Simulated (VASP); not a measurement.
# LaTl (Pm-3m) in VASP: further runs

One crystal, LaTl, is run at these levels: PBEsol; tasks: electric field gradients.

All numbers are computed with VASP 6.6.1; they aren't measurements. Logs are shortened: lines on timing, memory, paths and dates and some standing lists are left out, and cuts for length are marked.

## 1. The undisturbed crystal

The structure is cubic, space group Pm-3m (No. 221). Conventional cell: a = 3.936 Å, b = 3.936 Å, c = 3.936 Å, α = 90.00°, β = 90.00°, γ = 90.00°. Around La (site symmetry m-3m) lie 8 Tl at 3.41 Å. Tl (site symmetry m-3m) is surrounded by 8 La at 3.41 Å.

## 2. Electric field gradients, PBEsol (volume scaled by 0.94, PAW files)

INCAR reads:

```
ALGO = Normal ; EDIFF = 1E-8
ENCUT = 520 ; GGA = PS
ISIF = 2 ; ISMEAR = -1
LASPH = True ; LCHARG = False
LEFG = True ; LREAL = False
LWAVE = False ; NBANDS = 19
NELM = 100 ; PREC = Accurate
SIGMA = 0.05
```

KPOINTS reads:

```
k-points
0
Gamma
  10 10 10
```

POSCAR reads:

```
LaTl
1.0
    3.8556509239      0.0000000000      0.0000000000
    0.0000000000      3.8556509239      0.0000000000
    0.0000000000      0.0000000000      3.8556509239
La Tl
1 1
Direct
    0.0000000000      0.0000000000      0.0000000000
    0.5000000000      0.5000000000      0.5000000000
```

Potentials or basis: VASP PAW PBE potentials, release 64 (La, Tl_d).

Launch:

```bash
$ cat potpaw_PBE.64/La/POTCAR potpaw_PBE.64/Tl_d/POTCAR > POTCAR
$ mpirun -np 1 vasp_std > vasp.out
```

OUTCAR:

```text
EDIFF = 1E-8
   ENCUT = 520
   GGA = PS
   ISIF = 2
   ISMEAR = -1
   LASPH = True
   LREAL = False
   NELM = 100
   PREC = Accurate

 ion  position               nearest neighbor table
   1  0.000  0.000  0.000-   2 3.34   2 3.34   2 3.34   2 3.34   2 3.34   2 3.34   2 3.34   2 3.34

   2  0.500  0.500  0.500-   1 3.34   1 3.34   1 3.34   1 3.34   1 3.34   1 3.34   1 3.34   1 3.34

  LATTYP: Found a simple cubic cell.
 ALAT       =     3.8556509239

  Lattice vectors:

 A1 = (   3.8556509239,   0.0000000000,   0.0000000000)
 A2 = (   0.0000000000,   3.8556509239,   0.0000000000)
 A3 = (   0.0000000000,   0.0000000000,   3.8556509239)

Analysis of symmetry for initial positions (statically):
=====================================================================
 Subroutine PRICEL returns:
 Original cell was already a primitive cell.

 Routine SETGRP: Setting up the symmetry group for a
 simple cubic supercell.

 Subroutine GETGRP returns: Found 48 space group operations
 (whereof 48 operations were pure point group operations)
 out of a pool of 48 trial point group operations.

The static configuration has the point symmetry O_h .

Analysis of symmetry for dynamics (positions and initial velocities):
=====================================================================
 Subroutine PRICEL returns:
 Original cell was already a primitive cell.

 Routine SETGRP: Setting up the symmetry group for a
 simple cubic supercell.

 Subroutine GETGRP returns: Found 48 space group operations
 (whereof 48 operations were pure point group operations)
 out of a pool of 48 trial point group operations.

The dynamic configuration has the point symmetry O_h .

 Subroutine INISYM returns: Found 48 space group operations
 (whereof 48 operations are pure point group operations),
 and found     1 'primitive' translations

----------------------------------------------------------------------------------------

                                     Primitive cell

  volume of cell :      57.3183

  direct lattice vectors                    reciprocal lattice vectors
     3.855650924  0.000000000  0.000000000     0.259359579  0.000000000  0.000000000
     0.000000000  3.855650924  0.000000000     0.000000000  0.259359579  0.000000000
     0.000000000  0.000000000  3.855650924     0.000000000  0.000000000  0.259359579

  length of vectors
     3.855650924  3.855650924  3.855650924     0.259359579  0.259359579  0.259359579

  position of ions in fractional coordinates (direct lattice)
     0.000000000  0.000000000  0.000000000
     0.500000000  0.500000000  0.500000000

  ion indices of the primitive-cell ions
   primitive index   ion index
                 1           1
                 2           2

----------------------------------------------------------------------------------------

 KPOINTS: k-points

Automatic generation of k-mesh.
 Grid dimensions read from file:
 generate k-points for:   10   10   10

 Generating k-lattice:

  Cartesian coordinates                     Fractional coordinates (reciprocal lattice)
     0.025935958  0.000000000  0.000000000     0.100000000  0.000000000  0.000000000
     0.000000000  0.025935958  0.000000000     0.000000000  0.100000000  0.000000000
     0.000000000  0.000000000  0.025935958     0.000000000  0.000000000  0.100000000

  Length of vectors
     0.025935958  0.025935958  0.025935958

  Shift w.r.t. Gamma in fractional coordinates (k-lattice)
     0.000000000  0.000000000  0.000000000

 Subroutine IBZKPT returns following result:
 ===========================================

 Found     56 irreducible k-points:

 Following reciprocal coordinates:
            Coordinates               Weight
  0.000000  0.000000  0.000000      1.000000
  0.100000  0.000000  0.000000      6.000000
  0.200000  0.000000  0.000000      6.000000
  0.300000  0.000000  0.000000      6.000000
  0.400000  0.000000  0.000000      6.000000
  0.500000  0.000000  0.000000      3.000000
[... 16 lines left out ...]
  0.200000  0.100000  0.100000     24.000000
  0.300000  0.100000  0.100000     24.000000
 [... further k-points ...]
   k-points           NKPTS =     56   k-points in BZ     NKDIM =     56   number of bands    NBANDS=     19
   number of dos      NEDOS =    301   number of ions     NIONS =      2
   total plane-waves  NPLWV =  27000
   dimension x,y,z NGX =    30 NGY =   30 NGZ =   30
   dimension x,y,z NGXF=    60 NGYF=   60 NGZF=   60
   ions per type =               1   1
   NGX,Y,Z   is equivalent  to a cutoff of  12.94, 12.94, 12.94 a.u.
   NGXF,Y,Z  is equivalent  to a cutoff of  25.87, 25.87, 25.87 a.u.
 SYSTEM =  unknown system
   PREC   = accura    normal or accurate (medium, high low for compatibility)
   ISTART =      0    job   : 0-new  1-cont  2-samecut
   ICHARG =      2    charge: 1-file 2-atom 10-const
   ISPIN  =      1    spin polarized calculation?
   LNONCOLLINEAR =      F non collinear calculations
   LSORBIT =      F    spin-orbit coupling
   LASPH  =      T    aspherical Exc in radial PAW
   ENCUT  =  520.0 eV  38.22 Ry    6.18 a.u.   7.17  7.17  7.17*2*pi/ulx,y,z
   NELM   =    100;   NELMIN=  2; NELMDL= -5     # of ELM steps
   EDIFF  = 0.1E-07   stopping-criterion for ELM
   LREAL  =      F    real-space projection
   EDIFFG = 0.1E-06   stopping-criterion for IOM
   NSW    =      0    number of steps for IOM
   IBRION =     -1    ionic relax: 0-MD 1-quasi-New 2-CG
   NFREE  =      0    steps in history (QN), initial steepest desc. (CG)
   ISIF   =      2    stress and relaxation
   ISYM   =      2    0-nonsym 1-usesym 2-fastsym
   POTIM  = 0.5000    time-step for ionic-motion
   TEBEG  =    0.0;   TEEND  =   0.0 temperature during run
   PSTRESS=    0.0 pullay stress
   NELECT =      24.0000    total number of electrons
   NUPDOWN=      -1.0000    fix difference up-down
   EMIN   =  10.00;   EMAX   =-10.00  energy-range for DOS
   EFERMI =   0.00;   METHOD = LEGACY
   ISMEAR =    -1;   SIGMA  =   0.05  broadening in eV -4-tet -1-fermi 0-gaus
   EFERMI_NEDOS =   21; number of points for ismear=-14 and -15
   IALGO  =     38    algorithm
   IMIX   =      4    mixing-type and parameters
     AMIX     =   0.40;   BMIX     =  1.00
     AMIX_MAG =   1.60;   BMIX_MAG =  1.00
  volume/ion in A,a.u.               =      28.66       193.40
  Fermi-wavevector in a.u.,A,eV,Ry     =   1.224750  2.314442 20.408918  1.500013
  Thomas-Fermi vector in A             =   2.359813
   LORBIT       =      0    0 simple, 1 ext, 2 COOP (PROOUT), +10 PAW based schemes
   GGA     = PS    functional components
   LHFCALC =     F    Hartree Fock is set to
   AEXX    =    0.0000 exact exchange contribution
   IVDW    =     0    specifies the selected vdW correction
   LEPSILON=     F    determine dielectric tensor
   LRPA    =     F    only Hartree local field effects (RPA)
 non-spin polarized calculation
  energy-cutoff  :      520.00
  volume of cell :       57.32
 maximum number of plane-waves:      1568
 NGX is ok and might be reduce to    30
   NGX = 15   NGY = 15   NGZ = 15

 number of electron      23.9999998 magnetization

 Free energy of the ion-electron system (eV)
  ---------------------------------------------------
  ext. energy  EPLUGINS =         0.00000000
  ---------------------------------------------------
  free energy    TOTEN  =        -8.88785401 eV

  energy without entropy =       -8.87417807  energy(sigma->0) =       -8.88101604

 E-fermi :   8.5603     XC(G=0): -10.6142

 val. band max:        8.5553802843   @ k =   0.4000   0.1000   0.1000
 cond. band min:       8.5985529654   @ k =   0.5000   0.1000   0.0000
 fundamental gap:      0.0431726811
 Fermi energy:         8.5603446649

 k-point     1 :       0.0000    0.0000    0.0000
  band No.  band energies     occupation
      1     -24.1980      2.00000
      2      -7.6655      2.00000
      3      -7.6655      2.00000
      4      -7.6655      2.00000
      5      -2.8926      2.00000
      6      -2.8926      2.00000
[... 11 lines left out ...]
     18      10.5207      0.00000
     19      10.7474      0.00000

 k-point     2 :       0.1000    0.0000    0.0000
  band No.  band energies     occupation
      1     -24.1930      2.00000
      2      -7.7456      2.00000
      3      -7.6630      2.00000
      4      -7.6630      2.00000
      5      -2.8891      2.00000
      6      -2.8650      2.00000
[... 476 lines left out ...]
 k-point    24 :       0.3000    0.1000    0.1000
  band No.  band energies     occupation
      1     -24.1539      2.00000
      2      -8.1535      2.00000
      3      -7.7070      2.00000
      4      -7.7060      2.00000
      5      -2.8349      2.00000
      6      -2.7389      2.00000
[... 11 lines left out ...]
     18      10.6158      0.00000
     19      10.7441      0.00000

 [... further k-points ...]
[... 5 lines left out ...]
  --------------------------------------------------------------------------------------
  -------------------------------------------------------------------------------------
  Total        1.0404954      1.0404954      1.0404954      0.0000000      0.0000000     -0.0000000
  in kB       29.0842339     29.0842339     29.0842339      0.0000000      0.0000000     -0.0000000
  external PRESSURE =      29.0842339 kB  Pullay stress =       0.0000000 kB

 VOLUME and BASIS-vectors are now :
 -----------------------------------------------------------------------------
  energy-cutoff  :      520.00
  volume of cell :       57.32
      direct lattice vectors                 reciprocal lattice vectors
     3.855650924  0.000000000  0.000000000     0.259359579  0.000000000  0.000000000
     0.000000000  3.855650924  0.000000000     0.000000000  0.259359579  0.000000000
     0.000000000  0.000000000  3.855650924     0.000000000  0.000000000  0.259359579

 POSITION                                       TOTAL-FORCE (eV/Angst)
 -----------------------------------------------------------------------------------
      0.00000      0.00000      0.00000         0.000000      0.000000      0.000000
      1.92783      1.92783      1.92783         0.000000      0.000000      0.000000
 -----------------------------------------------------------------------------------
    total drift:                                0.000000      0.000000      0.000000

  FREE ENERGIE OF THE ION-ELECTRON SYSTEM (eV)
  ---------------------------------------------------
  free  energy   TOTEN  =        -8.8878540141 eV

  energy  without entropy=       -8.8741780682  energy(sigma->0) =       -8.88101604

 Electric field gradients (V/A^2)
---------------------------------------------------------------------
 ion       V_xx      V_yy      V_zz      V_xy      V_xz      V_yz
---------------------------------------------------------------------
   1      -0.000     0.000    -0.000     0.000     0.000     0.000
   2      -0.000    -0.000    -0.000    -0.000     0.000    -0.000
---------------------------------------------------------------------

 Electric field gradients after diagonalization (V/A^2)
 (convention: |V_zz| > |V_xx| > |V_yy|)
----------------------------------------------------------------------
 ion       V_xx      V_yy      V_zz     asymmetry (V_yy - V_xx)/ V_zz
----------------------------------------------------------------------
   1       0.000    -0.000    -0.000       0.045
   2      -0.000    -0.000    -0.000      -0.046
----------------------------------------------------------------------

           NMR quadrupolar parameters

 Cq : quadrupolar parameter    Cq=e*Q*V_zz/h
 eta: asymmetry parameters     (V_yy - V_xx)/ V_zz
 Q  : nuclear electric quadrupole moment in mb (millibarn)
----------------------------------------------------------------------
 ion       Cq(MHz)       eta       Q (mb)
----------------------------------------------------------------------
   1      -0.000       0.045       1.000
   2      -0.000      -0.046       1.000
----------------------------------------------------------------------
```

Run time: 66 s. Hardware: 1 thread of Intel Xeon Platinum 8375C at 2.90GHz (Ice Lake), shared host; peak memory 0.23 GiB.

What came out:

* Free energy: -8.8879 eV
* Pressure: 2.9 GPa
* Band gap on the k mesh: none (metal or under the smearing width)

Electric field gradients, principal values (V/Å²):
```tsv
atom	Vxx	Vyy	Vzz
1 La	0.000	0.000	0.000
2 Tl	0.000	0.000	0.000
```

Caveat: the PAW data sets were made with another functional, which shifts forces and pressure a little.

(Part 1 of 2 ends here.)
